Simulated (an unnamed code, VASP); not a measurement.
**Cross-check of GeMoWC between VASP and the unnamed code**

Wanted: the spread between two codes on one cell, functional and k mesh. The cell is invented: As first built, before any earlier steps moved the atoms (in the runner's words): it takes the MoWC2 structure with some of its atoms replaced by other elements, volume scaled by an estimate. It may not be a known or stable phase. The cell is taken from a series of runs on this material, whose earlier steps may have relaxed, scaled, displaced or heated it; both programs get it as it stands.

Main program and level: unnamed code; plane waves, with VASP 6.6.1 beside it; single point at PBE.

### Step 1. Starting point

Symmetry: Pmm2, No. 25, orthorhombic system. The conventional cell has a = 2.897 Å, b = 2.964 Å, c = 6.372 Å, α = 90.00°, β = 90.00°, γ = 90.00°. Nearest to W lie 2 C at 2.15 Å and 4 Ge at 2.72 Å. Mo has 4 C at 2.21 Å and 2 Ge at 2.68 Å nearest. Ge has 2 Mo at 2.68 Å and 4 W at 2.72 Å and 4 Ge at 2.90 to 2.96 Å nearest. C has 2 W at 2.15 Å and 4 Mo at 2.21 Å nearest. As first built, before any earlier steps moved the atoms (in the runner's words): sites of the MoWC2 structure (space group 25) filled with other elements, volume scaled by an estimate. Farther neighbours are not listed.

Coordinates:

```xyz
4
Lattice="2.8971 0.0000 0.0000 0.0000 2.9640 0.0000 0.0000 0.0000 6.3718" Properties=species:S:1:pos:R:3 pbc="T T T"
W     1.4486    0.0000    4.7625
Mo    1.4486    1.4820    0.7486
Ge    0.0000    1.4820    3.0041
C     0.0000    0.0000    6.3521
```

### Step 2. VASP: single point, PBE

With cell and atoms fixed, the geometry can't cause a difference; cores, projectors, grids and the points listed under the comparison can.

Lines of VASP's logs that name or quote its potential files are left out.

Contents of INCAR:

```
SYSTEM = GeMoWC
PREC = Accurate
ENCUT = 520
EDIFF = 1E-06
NELM = 100
ISMEAR = -1
SIGMA = 0.05
LREAL = .FALSE.
ALGO = Normal
GGA = PE
NBANDS = 25
LASPH = .TRUE.
LORBIT = 11
LWAVE = .FALSE.
LCHARG = .FALSE.
KPAR = 2
ISIF = 2
```

Contents of POSCAR:

```
GeMoWC
1.0
    2.8971411168      0.0000000000      0.0000000000
    0.0000000000      2.9640170783      0.0000000000
    0.0000000000      0.0000000000      6.3717863953
W Mo Ge C
1 1 1 1
Direct
    0.5000000000      0.0000000000      0.7474401814
    0.5000000000      0.5000000000      0.1174822037
    0.0000000000      0.5000000000      0.4714679386
    0.0000000000      0.0000000000      0.9969116663
```

Contents of KPOINTS:

```
Automatic mesh
0
Gamma
7 7 3
0 0 0
```

Potentials, in the order of the species: W, Mo_sv, Ge_d and C (PBE family, release 64).

Run with:

```
> mpirun -np 2 vasp_std
```

Numbers of over 12 decimals in the logs are rounded to 6 here.

The program printed:

```text
[banner, memory and clock lines left out]
running    2 mpi-ranks, on    1 nodes
 distrk:  each k-point on    1 cores,    2 groups
 distr:  one band on    1 cores,    1 groups

 POSCAR found type information on POSCAR W MoGeC
 POSCAR found :  4 types and       4 ions
 LDA part: xc-table for (Slater+PW92), standard interpolation
 POSCAR, INCAR and KPOINTS ok, starting setup
 FFT: planning ... GRIDC
 FFT: planning ... GRID_SOFT
 FFT: planning ... GRID
 WAVECAR not read
 entering main loop
       N       E                     dE             d eps       ncg     rms          rms(c)
DAV:   1     0.339613961169E+03    0.33961E+03   -0.20491E+04  1971   0.320E+03
DAV:   2    -0.168765471913E+01   -0.34130E+03   -0.33175E+03  1675   0.718E+02
DAV:   3    -0.394764800918E+02   -0.37789E+02   -0.36862E+02  1962   0.153E+02
DAV:   4    -0.410369280784E+02   -0.15604E+01   -0.15467E+01  1925   0.322E+01
DAV:   5    -0.410774930405E+02   -0.40565E-01   -0.40520E-01  2189   0.528E+00    0.342E+01
DAV:   6    -0.371882050327E+02    0.38893E+01   -0.21071E+01  1939   0.230E+01    0.105E+01
DAV:   7    -0.370619433658E+02    0.12626E+00   -0.21883E+00  1981   0.923E+00    0.628E+00
DAV:   8    -0.372316072373E+02   -0.16966E+00   -0.30476E+00  2106   0.640E+00    0.437E+00
DAV:   9    -0.369775591144E+02    0.25405E+00   -0.13447E+00  2116   0.427E+00    0.528E-01
DAV:  10    -0.369710761051E+02    0.64830E-02   -0.46436E-02  2110   0.120E+00    0.266E-01
DAV:  11    -0.369707619799E+02    0.31413E-03   -0.53331E-03  2143   0.414E-01    0.175E-01
DAV:  12    -0.369707097793E+02    0.52201E-04   -0.66516E-04  2005   0.175E-01    0.578E-02
DAV:  13    -0.369706991937E+02    0.10586E-04   -0.46582E-05  1993   0.471E-02    0.203E-02
DAV:  14    -0.369706991639E+02    0.29798E-07   -0.68755E-06  1815   0.145E-02
   1 F= -.36970699E+02 E0= -.36961190E+02  d E =-.190180E-01
```

Parts of OUTCAR (step 2):

```text
ion  position               nearest neighbor table
   1  0.500  0.000  0.747-   4 2.15   4 2.15   3 2.72   3 2.72   3 2.72   3 2.72   2 2.78   2 2.78

  LATTYP: Found a simple orthorhombic cell.
 ALAT       =     2.8971411168
 B/A-ratio  =     1.0230834325
 C/A-ratio  =     2.1993358758

 Subroutine GETGRP returns: Found  4 space group operations
 (whereof  4 operations were pure point group operations)

The static configuration has the point symmetry C_2v.

 Found     32 irreducible k-points:

   k-points           NKPTS =     32   k-points in BZ     NKDIM =     32   number of bands    NBANDS=     25

   dimension x,y,z NGX =    24 NGY =   24 NGZ =   48
   dimension x,y,z NGXF=    48 NGYF=   48 NGZF=   96

   ENCUT  =  520.0 eV  38.22 Ry    6.18 a.u.   5.39  5.51 11.85*2*pi/ulx,y,z

   NELECT =      38.0000    total number of electrons

 k-points in reciprocal lattice and weights: Automatic mesh
   0.00000000  0.00000000  0.00000000       0.007
   0.14285714  0.00000000  0.00000000       0.014
   0.28571429  0.00000000  0.00000000       0.014
   0.42857143  0.00000000  0.00000000       0.014
   0.00000000  0.14285714  0.00000000       0.014
   0.14285714  0.14285714  0.00000000       0.027
   0.28571429  0.14285714  0.00000000       0.027
   0.42857143  0.14285714  0.00000000       0.027
   0.00000000  0.28571429  0.00000000       0.014
[...]
0.28571429  0.42857143  0.33333333       0.054
   0.42857143  0.42857143  0.33333333       0.054

 average (electrostatic) potential at core
       1 -36.6072       2 -72.6211       3 -70.0297       4 -45.8286

 E-fermi :   9.1582

 k-point     1 :       0.0000    0.0000    0.0000
  band No.  band energies     occupation
    ...
     14       5.4542      2.00000
     15       6.0090      2.00000
     16       6.1359      2.00000
     17       6.3907      2.00000
     18       8.2031      2.00000
     19      10.5665      0.00000
     20      10.6368      0.00000
     21      10.7819      0.00000
     22      11.9190      0.00000
     23      11.9208      0.00000
    ...

 k-point     2 :       0.1429    0.0000    0.0000
  band No.  band energies     occupation
    ...
     15       5.8629      2.00000
     16       6.3483      2.00000
     17       6.8452      2.00000
     18       8.3337      2.00000
     19       9.0982      1.53727
     20      10.2609      0.00000
     21      10.9690      0.00000
     22      11.0187      0.00000
     23      11.5242      0.00000
     24      13.2694      0.00000
    ...

 k-point     3 :       0.2857    0.0000    0.0000
  band No.  band energies     occupation
    ...
     15       5.9371      2.00000
     16       6.1049      2.00000
     17       7.2645      2.00000
     18       8.4874      2.00000
     19       8.6196      1.99996
     20       9.8091      0.00000
     21       9.9616      0.00000
     22      10.6774      0.00000
     23      11.6258      0.00000
     24      12.1000      0.00000
    ...

  Total       -0.0130081      0.0003887     -0.0125411      0.0000000      0.0000000      0.0000000
  in kB       -0.3809007      0.0113825     -0.3672266      0.0000000      0.0000000      0.0000000
  external PRESSURE =      -0.2455816 kB  Pullay stress =       0.0000000 kB

  energy-cutoff  :      520.00
  volume of cell :       54.72
      direct lattice vectors                 reciprocal lattice vectors
     2.897141117  0.000000000  0.000000000     0.345167860  0.000000000  0.000000000
     0.000000000  2.964017078  0.000000000     0.000000000  0.337379972  0.000000000
     0.000000000  0.000000000  6.371786395     0.000000000  0.000000000  0.156941859

 POSITION                                       TOTAL-FORCE (eV/Angst)
 -----------------------------------------------------------------------------------
      1.44857      0.00000      4.76253         0.000000      0.000000     -0.001580
      1.44857      1.48201      0.74857         0.000000      0.000000      0.005141
      0.00000      1.48201      3.00409         0.000000      0.000000     -0.010494
      0.00000      0.00000      6.35211         0.000000      0.000000      0.006932
 -----------------------------------------------------------------------------------
    total drift:                                0.000000     -0.000000     -0.000934

  FREE ENERGIE OF THE ION-ELECTRON SYSTEM (eV)
  ---------------------------------------------------
  free  energy   TOTEN  =       -36.9706991639 eV

  energy  without entropy=      -36.9516811767  energy(sigma->0) =      -36.96119017

 total charge
# of ion       s       p       d       tot
------------------------------------------
    1        0.608   0.674   4.261   5.543
    2        2.305   6.218   4.000  12.523
    3        1.122   1.249  10.072  12.443
    4        0.869   1.510   0.000   2.380
--------------------------------------------------
tot          4.904   9.651  18.333  32.888

[... 3 further parts left out ...]
```

The data set W keeps the semicore shell frozen, which is cheaper and a little less accurate.

### Step 3. The unnamed code: single point, PBE

The unnamed code runs on its default PAW (the set named soft_2) files.

The same cell, functional, mesh and smearing now go to the unnamed code, which takes its cutoff from its data sets.

Contents of input.yaml:

```yaml
crystal:
  lattice:
    - [2.8971411168, 0.0, 0.0]
    - [0.0, 2.9640170783, 0.0]
    - [0.0, 0.0, 6.3717863953]
  atoms:
    - { symbol: W, position: [0.5, 0.0, 0.7474401814] }
    - { symbol: Mo, position: [0.5, 0.5, 0.1174822037] }
    - { symbol: Ge, position: [0.0, 0.5, 0.4714679386] }
    - { symbol: C, position: [0.0, 0.0, 0.9969116663] }
hamiltonian:
  xc: pbe
  pseudopotentials: { kind: paw }
kpoints:
  mp_grid: { grid: [7, 7, 3] }
scf:
  occupations: { method: fermi_dirac, width: 0.05 }
  n_extra_bands: 5
output:
  forces: true
  stress: true
  eigenvalues: true
```

Run with:

```
> dft run input.yaml --threads 2 --pin off --max-ram 4608MiB --backend cpu --events-out ev --progress --plain --runs-dir out
```

The program printed:

```text
scf.n_extra_bands = 5 over 23 filled bands (N_el = 46.0): the run solves 28 bands
Engine: dft, aarch64-unknown-linux-gnu
Pseudopotentials: kind: paw
Pseudopotential: W, paw, valence charge 14, recommended cutoff 420 eV (normal), W.paw
Pseudopotential: Mo, paw, valence charge 14, recommended cutoff 420 eV (normal), Mo.paw
Pseudopotential: Ge, paw, valence charge 14, recommended cutoff 420 eV (normal), Ge.paw
Pseudopotential: C, paw, valence charge 4, recommended cutoff 420 eV (normal), C.paw
Functional definition: PBE
  parameter kappa = 0.804
  parameter beta = 0.066725
  exchange = pbe_x(kappa = kappa, mu = beta*pi^2/3)
  correlation = pbe_c(beta = beta)
Crystal: 4 atoms, lattice volume = 54.716 Å³
Basis set: ecut = 420 eV, 1061 PW (Γ), exchange–correlation on 40×40×90 points (8 copies of the dense FFT grid, shifted against one another)
Bands: 28, of which v1, the nominal top of the filled ones, is band 23 counted from 1 (22 counted from 0)
Symmetry: 4 space group operations
Space group: Pmm2 (ITA 25), of the structure as read, at distance tolerance 3.8e-5 Å
k-points: 32 of 147 (time reversal used)
Non-local potential: W, projectors of the file, l = 0: 3, l = 1: 2, l = 2: 2, l = 3: 1
Non-local potential: Mo, projectors of the file, l = 0: 3, l = 1: 2, l = 2: 2, l = 3: 1
Non-local potential: Ge, projectors of the file, l = 0: 2, l = 1: 2, l = 2: 3, l = 3: 1
Non-local potential: C, projectors of the file, l = 0: 2, l = 1: 2, l = 2: 1
PAW form: soft (Blöchl's): semilocal exchange-correlation on the pseudo side does not see the compensation charge
PAW one-centre angular grid: W, 590 points (default); XC on 64 Gauss nodes
PAW one-centre angular grid: Mo, 590 points (default); XC on 64 Gauss nodes
PAW one-centre angular grid: Ge, 590 points (default); XC on 64 Gauss nodes
PAW one-centre angular grid: C, 110 points (default); XC on 64 Gauss nodes
Initial density: superposition of atomic densities (neutral atoms: chi_scale 0, normalization atom), corrected by the library's trained network
Initial wavefunctions: pseudopotential atomic-orbital guess
Functional: x = pbe(κ = 0.804, μ = 0.219515), c = pbe(β = 0.066725)
SCF iter   1: F=—  HF=-19886.058795 eV  |F-HF|=—  |Δ(HF+E_count)|=         —  Δρ=9.34e-3  dr2=2.94e-2  ethr=1.77e-3  ⟨swp⟩=5.7  Hψ=4002  notcnv=0
preconditioner: auto → Kerker (q_TF=auto, 2.651 Å⁻¹)  [metal: Δε(μ)=0.042 eV  Ē_g=13.475 eV  σ=0.050 eV  W_gap=0.20  n_scr=16 (ndim 8)  ℏωp=27.5 eV  f_vac=0.000  D(μ)=2.36/eV (n_scr^D=16)]
SCF iter   2: F=—  HF=-19886.058419 eV  |F-HF|=—  |Δ(HF+E_count)|=   3.76e-4  Δρ=5.26e-3  dr2=9.41e-3  ethr=6.39e-5  ⟨swp⟩=1.0  Hψ=1152  notcnv=0
SCF iter   3: F=—  HF=-19886.058723 eV  |F-HF|=—  |Δ(HF+E_count)|=   3.04e-4  Δρ=6.62e-4  dr2=1.98e-4  ethr=2.05e-5  ⟨swp⟩=2.3  Hψ=1425  notcnv=0
SCF iter   4: F=—  HF=-19886.058735 eV  |F-HF|=—  |Δ(HF+E_count)|=   1.16e-5  Δρ=2.11e-4  dr2=1.51e-5  ethr=4.31e-7  ⟨swp⟩=2.0  Hψ=1359  notcnv=0
SCF iter   5: F=—  HF=-19886.058774 eV  |F-HF|=—  |Δ(HF+E_count)|=   3.89e-5  Δρ=8.74e-5  dr2=3.33e-6  ethr=3.29e-8  ⟨swp⟩=2.0  Hψ=1332  notcnv=0
SCF iter   6: F=—  HF=-19886.058774 eV  |F-HF|=—  |Δ(HF+E_count)|=   2.23e-7  Δρ=2.04e-5  dr2=2.11e-7  ethr=7.24e-9  ⟨swp⟩=2.8  Hψ=1386  notcnv=0
SCF iter   7: F=-19886.058774 eV  HF=-19886.058774 eV  |F-HF|=1.10e-9  |Δ(HF+E_count)|=   1.73e-8  Δρ=5.22e-6  dr2=1.71e-8  ethr=2.17e-10  ⟨swp⟩=4.5  Hψ=2885  notcnv=0
SCF 1 converged in 7 iterations: F = -19886.058774 eV  dr2 = 1.71e-8
  greatest PAW one-centre occupation: 1.000 electrons in one spin orbital (limit 2), on the W atom at site 0 (counted from 0), in its partial waves of l = 0
SCF converged after 7 iterations
Free energy (F): -19886.058774 eV
Harris-Foulkes:  -19886.058774 eV  (|F-HF|=1.10e-9)
Internal energy: -19886.039884 eV  (E = F + TS)
E sigma→0 (E₀):  -19886.049329 eV
Entropy (-TS):   -0.018890 eV (-4.723 meV/atom)
Fermi energy:    17.744220 eV
--- Per-component energies (eV) ---
  E_band       = -233.457246
  E_kinetic    = 1093.115715
  E_local      = -3653.749435  (includes V_loc(G=0)·N_el)
  E_nonlocal   = 588.776751
  E_hartree    = 1460.212944
  E_xc         = -574.995191
  E_vxc        = -593.410132  (∫ρ·V_xc dr)
  E_paw        = -13882.850357  (= ΣΔE_a)
  E_vpaw       = -588.613226  (= ΣTr[D̂ρ^β])
  E_aug_tail   = 0.000299  (compensation charges beyond the density's cutoff)
  E_ewald      = -4916.550610
  E_smearing   = -0.018890  (= −TS)
  E_closure    = -0.000000  (closes the sum)
  Σ components = -19886.058774   (vs F -19886.058774, Δ=0.00e0)
--- Forces (eV/Å), atoms counted from 1 ---
  atom   1  W      0.00000000     0.00000000     0.03855773
  atom   2  Mo     0.00000000     0.00000000     0.04407265
  atom   3  Ge     0.00000000     0.00000000    -0.06616715
  atom   4  C      0.00000000     0.00000000    -0.01642743
  max |Σ_I F_I| component: 3.58e-5 eV/Å
--- Stress (GPa, compression-positive) ---
        0.209905       0.000000       0.000000
        0.000000       0.342099       0.000000
        0.000000       0.000000       0.169713
  P = ⅓ Tr σ = 0.2406 GPa (2.406 kbar)
--- Band table (eV; the first three rows and the last of 32) ---
  k-point 0: bands = [... 19 lower, 14.7201, 14.9670, 16.7905, 19.1528, 19.2190, 19.3708, 20.5015, 20.5324, ... 1 higher]
  k-point 1: bands = [... 19 lower, 15.0265, 15.0472, 16.6594, 18.6458, 18.7760, 19.2207, 20.5298, 20.7004, ... 1 higher]
  k-point 2: bands = [... 19 lower, 14.5688, 15.2457, 16.9744, 18.4253, 18.4865, 19.3187, 19.8859, 19.9599, ... 1 higher]
  k-point 31: bands = [... 19 lower, 14.6973, 15.3869, 16.7058, 17.7302, 19.3374, 19.6008, 19.9120, 21.1675, ... 1 higher]
```

Elapsed: 2.5 s, on 2 threads of Arm Neoverse V2, shared host; peak memory 0.34 GiB.

The run ends at a pressure of 0.24 GPa, with forces up to 0.066 eV/Å.

### Step 4. Differences

Known differences besides the potentials themselves: the data sets hold 46 valence electrons in the unnamed code (default PAW (the set named soft_2) files) and 38 in VASP; the cutoff is 420 eV in the unnamed code and 520 eV in VASP. Total energies have different zeros and are not compared.

Both answers:

```csv
quantity,unnamed code,VASP,difference
pressure (GPa),0.24,-0.02,+0.27
pressure without the unnamed code's Pulay correction (GPa),0.10,-0.02,+0.13
```

At this near-relaxed geometry the largest component of a force difference is 56 meV/Å. The unnamed code's pressure holds a Pulay correction of 0.14 GPa; VASP's holds none.

### Step 5. What the set-up changes

Further runs change the set-up of one program: the unnamed code's method, potentials or start, or VASP's data sets, cutoff or form of LDA. The table gives the unnamed code less VASP for each quantity, since a change that brings one quantity closer may part another.

```csv
run,r.m.s. force difference (meV/Å),pressure (GPa),pressure without the unnamed code's Pulay correction (GPa)
as above,24,0.27,0.13
"VASP with the data sets W_sv_GW, Mo_sv_GW, Ge_d_GW and C_GW and a cutoff of 670 eV",2.5,-0.0012,-0.14
"VASP with the data sets W, Mo_sv, Ge_h and C_h and a cutoff of 1190 eV",23,0.16,0.018
```

### Step 6. Summary of results

| Quantity | Value |
| --- | --- |
| r.m.s. force difference (single point, PBE) | 24 meV/Å |

The r.m.s. force difference is 24 meV/Å (single point, PBE), beyond the 12 meV/Å picked in this series as the mark of a large difference. Single point, PBE, VASP with the data sets W_sv_GW, Mo_sv_GW, Ge_d_GW and C_GW and a cutoff of 670 eV: r.m.s. force difference goes from 24 to 2.5 meV/Å; the difference in pressure goes from 0.27 to -0.0012 GPa; the difference in pressure without the unnamed code's Pulay correction goes from 0.13 to -0.14 GPa. Single point, PBE, VASP with the data sets W, Mo_sv, Ge_h and C_h and a cutoff of 1190 eV: the difference in pressure goes from 0.27 to 0.16 GPa; the difference in pressure without the unnamed code's Pulay correction goes from 0.13 to 0.018 GPa. How closely two codes agree says nothing of how well the functional describes the real material.

[Lines on the potential files, build, host, timing and source positions are cut from VASP's logs without a mark.]

[Logs are printed without paths, hosts, clocks, repeated set-up lines and the standing remarks that a program may print on its own settings, such as how far it seeks lower states.]

[Hosts, paths, dates, database ids (printed as entryN), source tags and the programs' standing remarks are cut or masked in the printed files.]
